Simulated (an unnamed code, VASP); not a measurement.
# Cross-check of ZnWO4 between VASP and the unnamed code, part 2 of 2

One calculation is typed for both programs; each brings its own data sets. How far apart do they land? The cell is taken from a series of runs on this material, whose earlier steps may have relaxed, scaled, displaced or heated it; both programs get it as it stands.

VASP 6.6.1 and the unnamed code.

So far: Starting point; VASP: single point, HSE06.

## Step 3: unnamed code: single point, HSE06

Level of this step: the unnamed code beside VASP: Kohn-Sham DFT, plane waves, HSE06 (unnamed code).

The unnamed code runs on its default PAW (the set named soft_2) files.

The same cell, functional and mesh now go to the unnamed code, which takes its cutoff from its data sets.

Input file input.yaml:

```yaml
crystal:
  lattice:
    - [4.6062688134, 0.0, 0.009460519]
    - [0.0, 5.6418097085, 0.0]
    - [-0.0420077901, 0.0, 4.8672841519]
  atoms:
    - { symbol: Zn, position: [0.5, 0.6756147325, 0.25] }
    - { symbol: Zn, position: [0.5, 0.3243852675, 0.75] }
    - { symbol: W, position: [0.0, 0.1817616171, 0.25] }
    - { symbol: W, position: [0.0, 0.8182383829, 0.75] }
    - { symbol: O, position: [0.2186025074, 0.10604408, 0.9329128039] }
    - { symbol: O, position: [0.7813974926, 0.10604408, 0.5670871961] }
    - { symbol: O, position: [0.7813974926, 0.89395592, 0.0670871961] }
    - { symbol: O, position: [0.2186025074, 0.89395592, 0.4329128039] }
    - { symbol: O, position: [0.2590044767, 0.3780806908, 0.4038659172] }
    - { symbol: O, position: [0.7409955233, 0.3780806908, 0.0961340828] }
    - { symbol: O, position: [0.7409955233, 0.6219193092, 0.5961340828] }
    - { symbol: O, position: [0.2590044767, 0.6219193092, 0.9038659172] }
kpoints:
  mp_grid: { grid: [4, 4, 4] }
  band_path:
    path:
      - [0.0, 0.0, 0.0]
      - [0.0, 0.5, 0.0]
      - [0.0, 0.5, 0.5]
      - [0.0, 0.0, 0.5]
      - [-0.5, 0.0, 0.5]
      - [-0.5, 0.5, 0.5]
      - [-0.5, 0.5, 0.0]
      - [-0.5, 0.0, 0.0]
      - [0.0, 0.25, 0.3333333333]
    npoints: 1
hamiltonian:
  xc: hse06
scf:
  occupations: { method: fixed }
  n_extra_bands: 8
output:
  eigenvalues: true
```

Run with:

```console
dft run input.yaml --threads 3 --pin off --max-ram 92160MiB --backend cuda --events-out ev --progress --plain --runs-dir out --devices 1 --max-vram 13GiB
```

Numbers of over 12 decimals in the logs are rounded to 6 here.

The program printed:

```text
scf.n_extra_bands = 8 over 50 filled bands (N_el = 100.0): the run solves 58 bands
GPUs: using 1 of 1 available (devices: 1).
Engine: dft, x86_64-unknown-linux-gnu
Pseudopotentials: kind: paw
Pseudopotential: Zn, paw, valence charge 12, recommended cutoff 420 eV (normal), Zn.paw
Pseudopotential: W, paw, valence charge 14, recommended cutoff 420 eV (normal), W.paw
Pseudopotential: O, paw, valence charge 6, recommended cutoff 420 eV (normal), O.paw
Functional definition: HSE06
  parameter a = 0.25
  parameter omega = 0.11/bohr
  exchange = pbe_x - a*pbe_x_sr(omega) + a*exact_x_sr(omega)
  correlation = pbe_c
davidson cushion auto → on  (no smearing: the cushion is to keep the highest requested band from converging to the state above it; pin scf.eigensolver.cushion to override)
device memory: the entry about to start is reckoned to put 2.5 GiB on a device that reports 69.1 GiB free (of which the cap on the GPU budget leaves the run 13.0 GiB)
GPU FFT provider: cuFFT
GPU libraries: cuBLAS 13.8.2, cuFFT 12.4.0, cuSOLVER 12.3.4
Crystal: 12 atoms, lattice volume = 126.492 Å³
Basis set: ecut = 420 eV, 2489 PW (Γ)
Bands: 58, of which v1, the nominal top of the filled ones, is band 50 counted from 1 (49 counted from 0)
Symmetry: 4 space group operations
Space group: P2/c (ITA 13), of the structure as read, at distance tolerance 5.0e-5 Å
k-points: 30 of 64
Non-local potential: Zn, projectors of the file, l = 0: 2, l = 1: 2, l = 2: 3, l = 3: 1
Non-local potential: W, projectors of the file, l = 0: 3, l = 1: 2, l = 2: 2, l = 3: 1
Non-local potential: O, projectors of the file, l = 0: 2, l = 1: 2, l = 2: 1
PAW form: soft (Blöchl's): semilocal exchange-correlation on the pseudo side does not see the compensation charge
PAW frozen core: Zn, regenerated for the run's functional, and the local potential with it (the file was generated under x = pbe(κ = 0.804, μ = 0.219515), c = pbe(β = 0.066725))
PAW frozen core: W, regenerated for the run's functional, and the local potential with it (the file was generated under x = pbe(κ = 0.804, μ = 0.219515), c = pbe(β = 0.066725))
PAW frozen core: O, regenerated for the run's functional, and the local potential with it (the file was generated under x = pbe(κ = 0.804, μ = 0.219515), c = pbe(β = 0.066725))
PAW one-centre angular grid: Zn, 590 points (default); XC on 64 Gauss nodes
PAW one-centre angular grid: W, 590 points (default); XC on 64 Gauss nodes
PAW one-centre angular grid: O, 110 points (default); XC on 96 Gauss nodes
Initial density: superposition of atomic densities (neutral atoms: chi_scale 0, normalization atom), corrected by the library's trained network
Initial wavefunctions: pseudopotential atomic-orbital guess
GPU buffer pool allocated for 46080 grid points (all kernels)
GPU transforms: local potential and band sums: pruned to the plane-wave sphere, on 32×40×36
Functional: x = pbe(κ = 0.804, μ = 0.219515), c = pbe(β = 0.066725), warm-up for x = pbe(κ = 0.804, μ = 0.219515) + 0.25 (exact − pbe) at short range (hse, ω = 0.207870 Å⁻¹), c = pbe(β = 0.066725); HSE06 as pw.x's `hse` composes it (authors' and Libxc's form: `xc: wpbeh`)
SCF iter   1: F=—  HF=-31950.218689 eV  |F-HF|=—  |Δ(HF+E_count)|=         —  Δρ=5.24e-3  dr2=4.35e-2  ethr=1.77e-3  ⟨swp⟩=6.3  Hψ=7783  notcnv=0
preconditioner: auto → none  [insulator: Δε(μ)=3.028 eV  Ē_g=10.822 eV  n_scr=38 (ndim 8)  ℏωp=30.3 eV  f_vac=0.023]
SCF iter   2: F=—  HF=-31950.233192 eV  |F-HF|=—  |Δ(HF+E_count)|=   1.45e-2  Δρ=6.78e-3  dr2=9.42e-2  ethr=4.35e-5  ⟨swp⟩=4.1  Hψ=5728  notcnv=0
iter 3 solved again at ethr=2.34e-6 eV; its pass at ethr=4.35e-5 eV (dr2=2.34e-3 eV) is discarded
SCF iter   3: F=—  HF=-31950.216864 eV  |F-HF|=—  |Δ(HF+E_count)|=   1.63e-2  Δρ=1.41e-3  dr2=2.39e-3  ethr=2.34e-6  ⟨swp⟩=3.0  Hψ=8391  notcnv=0
SCF iter   4: F=—  HF=-31950.217027 eV  |F-HF|=—  |Δ(HF+E_count)|=   1.63e-4  Δρ=9.80e-4  dr2=1.02e-3  ethr=2.34e-6  ⟨swp⟩=3.0  Hψ=4419  notcnv=0
SCF iter   5: F=-31950.217015 eV  HF=-31950.217005 eV  |F-HF|=1.04e-5  |Δ(HF+E_count)|=   2.24e-5  Δρ=3.54e-4  dr2=8.15e-5  ethr=1.02e-6  ⟨swp⟩=2.1  Hψ=3845  notcnv=0
SCF 1 stopped early in 5 iterations: F = -31950.217015 eV  dr2 = 8.15e-5
  greatest PAW one-centre occupation: 0.999 electrons in one spin orbital (limit 2), on the W atom at site 3 (counted from 0), in its partial waves of l = 0
device memory: the entry about to start is reckoned to put 2.9 GiB (of the 3.3 GiB reckoned in all, the device holds 0.4 GiB already) on a device that reports 68.3 GiB free (of which the cap on the GPU budget leaves the run 12.7 GiB)
GPU FFT provider: cuFFT
GPU libraries: cuBLAS 13.8.2, cuFFT 12.4.0, cuSOLVER 12.3.4
Initial density: handed on by an earlier stage of this run
Initial wavefunctions: those handed on with the density
GPU buffer pool allocated for 46080 grid points (all kernels)
GPU transforms: local potential and band sums: pruned to the plane-wave sphere, on 32×40×36
Functional: x = pbe(κ = 0.804, μ = 0.219515) + 0.25 (exact − pbe) at short range (hse, ω = 0.207870 Å⁻¹), c = pbe(β = 0.066725); HSE06 as pw.x's `hse` composes it (authors' and Libxc's form: `xc: wpbeh`)
Exchange kernel: α = 0.2500, screened, ω = 0.2079 Å⁻¹, Wigner–Seitz truncation, v(0) = 1044.8717 eV·Å³, q-mesh 4×4×4, nearest image of the exchange supercell L = 18.43 Å, pair-density grid 24×27×24, without the augmentation charges, whose exchange is taken in its separable form by FFT convolution over the k-point mesh (sized by the pseudopotential files, 32×40×36 at the most), smooth part of the exact exchange by density-matrix convolution in up to 5.44 GiB of GPU memory as planned if the GPU has room (build and FFT work areas not counted)
Frozen-core exchange: fock
SCF iter   1: F=—  HF=-31950.310664 eV  |F-HF|=—  |Δ(HF+E_count)|=         —  Δρ=2.32e-2  dr2=8.24e-1  ethr=8.15e-7  ⟨swp⟩=7.1  Hψ=9702  notcnv=0
preconditioner: auto → none  [insulator: Δε(μ)=4.792 eV  Ē_g=13.351 eV  n_scr=38 (ndim 8)  ℏωp=30.3 eV  f_vac=0.025]
SCF iter   2: F=—  HF=-31950.238136 eV  |F-HF|=—  |Δ(HF+E_count)|=   7.25e-2  Δρ=1.79e-2  dr2=6.91e-1  ethr=8.15e-7  ⟨swp⟩=6.2  Hψ=9166  notcnv=0
SCF iter   3: F=—  HF=-31950.096924 eV  |F-HF|=—  |Δ(HF+E_count)|=   1.41e-1  Δρ=5.26e-3  dr2=3.58e-2  ethr=8.15e-7  ⟨swp⟩=5.2  Hψ=8167  notcnv=0
SCF iter   4: F=—  HF=-31950.152633 eV  |F-HF|=—  |Δ(HF+E_count)|=   5.57e-2  Δρ=4.55e-3  dr2=1.91e-2  ethr=8.15e-7  ⟨swp⟩=5.0  Hψ=7268  notcnv=0  defer=1
SCF iter   5: F=—  HF=-31950.148272 eV  |F-HF|=—  |Δ(HF+E_count)|=   4.36e-3  Δρ=1.43e-3  dr2=1.20e-3  ethr=8.15e-7  ⟨swp⟩=4.0  Hψ=6239  notcnv=0
SCF iter   6: F=—  HF=-31950.149787 eV  |F-HF|=—  |Δ(HF+E_count)|=   1.52e-3  Δρ=1.02e-3  dr2=1.44e-3  ethr=8.15e-7  ⟨swp⟩=4.3  Hψ=5042  notcnv=0  defer=2
SCF iter   7: F=—  HF=-31950.149497 eV  |F-HF|=—  |Δ(HF+E_count)|=   2.91e-4  Δρ=2.63e-4  dr2=1.38e-4  ethr=8.15e-7  ⟨swp⟩=3.0  Hψ=4584  notcnv=0
SCF iter   8: F=-31950.149470 eV  HF=-31950.149471 eV  |F-HF|=1.43e-6  |Δ(HF+E_count)|=   2.56e-5  Δρ=5.97e-5  dr2=4.78e-6  ethr=9.56e-8  ⟨swp⟩=3.0  Hψ=4132  notcnv=0
SCF 2 stopped early in 8 iterations: F = -31950.149470 eV  dr2 = 4.78e-6
hybrid outer 1: dexx = +6.454e-2 eV, tail = 1.88e-4 eV
GPU FFT provider: cuFFT
GPU libraries: cuBLAS 13.8.2, cuFFT 12.4.0, cuSOLVER 12.3.4
GPU buffer pool allocated for 46080 grid points (all kernels)
GPU transforms: local potential and band sums: pruned to the plane-wave sphere, on 32×40×36
Exchange kernel: α = 0.2500, screened, ω = 0.2079 Å⁻¹, Wigner–Seitz truncation, v(0) = 1044.8717 eV·Å³, q-mesh 4×4×4, nearest image of the exchange supercell L = 18.43 Å, pair-density grid 24×27×24, without the augmentation charges, whose exchange is taken in its separable form by FFT convolution over the k-point mesh (sized by the pseudopotential files, 32×40×36 at the most), smooth part of the exact exchange by density-matrix convolution in up to 5.44 GiB of GPU memory as planned if the GPU has room (build and FFT work areas not counted)
Frozen-core exchange: fock
SCF iter   1: F=—  HF=-31950.147169 eV  |F-HF|=—  |Δ(HF+E_count)|=         —  Δρ=1.09e-4  dr2=1.02e-5  ethr=9.39e-7  ⟨swp⟩=4.4  Hψ=3964  notcnv=0
preconditioner: auto → none  [insulator: Δε(μ)=4.409 eV  Ē_g=12.962 eV  n_scr=38 (ndim 8)  ℏωp=30.3 eV  f_vac=0.027]
iter 2 solved again at ethr=5.47e-10 eV; its pass at ethr=8.53e-9 eV (dr2=5.47e-7 eV) is discarded
SCF iter   2: F=—  HF=-31950.147171 eV  |F-HF|=—  |Δ(HF+E_count)|=   1.35e-6  Δρ=3.66e-5  dr2=9.35e-7  ethr=5.47e-10  ⟨swp⟩=2.0  Hψ=10140  notcnv=0
SCF iter   3: F=—  HF=-31950.147174 eV  |F-HF|=—  |Δ(HF+E_count)|=   2.96e-6  Δρ=2.42e-5  dr2=3.03e-7  ethr=5.47e-10  ⟨swp⟩=5.5  Hψ=6414  notcnv=0  defer=5
SCF iter   4: F=-31950.147174 eV  HF=-31950.147174 eV  |F-HF|=1.42e-8  |Δ(HF+E_count)|=   4.67e-8  Δρ=1.09e-5  dr2=5.18e-8  ethr=2.67e-10  ⟨swp⟩=2.0  Hψ=3840  notcnv=0
SCF 3 converged in 4 iterations: F = -31950.147174 eV  dr2 = 5.18e-8
hybrid outer 2: dexx = +3.355e-6 eV, tail = 2.02e-7 eV, Δε = 4.45e-3 eV (about 1.76e-4 eV left of the loop's levels)
the search or the solves at the SCF's close seem to have found levels that the self-consistency loop had missed (the run counts 3). By its estimate they hold under 1e-12 electrons; where the run keeps them, the occupations were computed again with them
device memory: the entry about to start is reckoned to put 0.9 GiB on a device that reports 60.4 GiB free (of which the cap on the GPU budget leaves the run 13.0 GiB)
NSCF: frozen V_eff on 9 k-points
hybrid SCF converged: 2 outer / 12 inner (+5 warm-up), last move |dexx| = 3.35e-6 eV, tail = 2.02e-7 eV
Stability not checked: this state was not tested for a lower state beside it, because the functional holds exact exchange (a hybrid, or Hartree-Fock), whose exchange loop this test does not read (fock_operator; see scf.lower_state_search)
Free energy (F): -31950.147173 eV
Frozen-core exchange: fock
Harris-Foulkes:  -31950.147173 eV  (|F-HF|=1.42e-8)
Internal energy: -31950.147173 eV  (E = F + TS)
E sigma→0 (E₀):  -31950.147173 eV
Fermi energy:    8.286409 eV
--- Per-component energies (eV) ---
  E_band       = -520.197769
  E_kinetic    = 2568.987229
  E_local      = -7669.305309  (includes V_loc(G=0)·N_el)
  E_nonlocal   = 1624.302667
  E_hartree    = 2932.492407
  E_xc         = -1111.154299
  E_vxc        = -1055.524422  (∫ρ·V_xc dr)
  E_exx        = -320.248356  (= α·E_x^exact, valence–valence)
  E_paw        = -22026.005324  (= ΣΔE_a)
  E_vpaw       = -1213.169495  (= ΣTr[D̂ρ^β])
  E_aug_tail   = 0.018600  (compensation charges beyond the density's cutoff)
  E_ewald      = -7944.457167
  E_core_change = -4.777622  (= ΣΔE_core)
  E_smearing   = -0.000000  (= −TS)
  E_closure    = 0.000000  (closes the sum)
  Σ components = -31950.147173   (vs F -31950.147173, Δ=0.00e0)
--- Band table (eV; the first three rows and the last of 30) ---
  k-point 0: bands = [... 46 lower, 7.4185, 7.8928, 7.9128, 7.9666, 13.1004, 13.6196, 13.6255, 13.7021, ... 4 higher]
  k-point 1: bands = [... 46 lower, 7.5493, 7.7596, 7.9804, 8.2608, 13.2977, 13.3623, 13.5549, 13.5938, ... 4 higher]
  k-point 2: bands = [... 46 lower, 7.6731, 7.6731, 8.1637, 8.1637, 13.2758, 13.2758, 13.6393, 13.6393, ... 4 higher]
  k-point 29: bands = [... 46 lower, 7.2507, 7.2507, 7.8529, 7.8529, 13.4877, 13.4877, 13.8008, 13.8008, ... 4 higher]
```

It took 65 s on 1 × NVIDIA H100 80GB HBM3 (shared by up to 6 runs) with 3 threads of AMD EPYC 7R13 (Zen 3), shared host; peak memory 1.8 GiB.

## Step 4: Comparison

Known differences besides the potentials themselves: exact exchange at q = 0 is treated differently, which shows on coarse meshes; VASP keeps PBE cores, the unnamed code makes them for the functional; fixed occupations in the unnamed code, narrow Gaussian smearing in VASP; the data sets hold 100 valence electrons in the unnamed code (on its default PAW (the set named soft_2) files) and 84 in VASP; the cutoff is 420 eV in the unnamed code and 520 eV in VASP; VASP takes a coarser grid for exact exchange (PRECFOCK = Fast). Total energies have different zeros and are not compared.

The two programs side by side:

```tsv
quantity	unnamed code	VASP	difference
gap on the k mesh (eV)	4.409	4.202	+0.207
```

A gap on the mesh is an upper bound, since the band edges may lie between its points; neither run holds spin-orbit coupling, which can move the band edges of a compound of W.

## Step 5: Summary of results

| Quantity | Value |
| --- | --- |
| difference in gap on the k mesh (single point, HSE06) | 0.21 eV |

In words: The difference in gap on the k mesh is 0.21 eV (single point, HSE06), beyond the 0.08 eV picked in this series as the mark of a large difference. The data sets hold unlike numbers of valence electrons (100 in the unnamed code and 84 in VASP), so part of the differences may come from the potentials. What causes the difference of the single point, HSE06 pair stays open here. How closely two codes agree says nothing of how well the functional describes the real material.

[Lines on the potential files, build, host, timing and source positions are cut from VASP's logs without a mark.]

[Logs are printed without paths, hosts, clocks, repeated set-up lines and the standing remarks that a program may print on its own settings, such as how far it seeks lower states.]

[Hosts, paths, dates, database ids (printed as entryN), source tags and the programs' standing remarks are cut or masked in the printed files.]

[VASP runs that did not converge can be left out without a line of their own.]
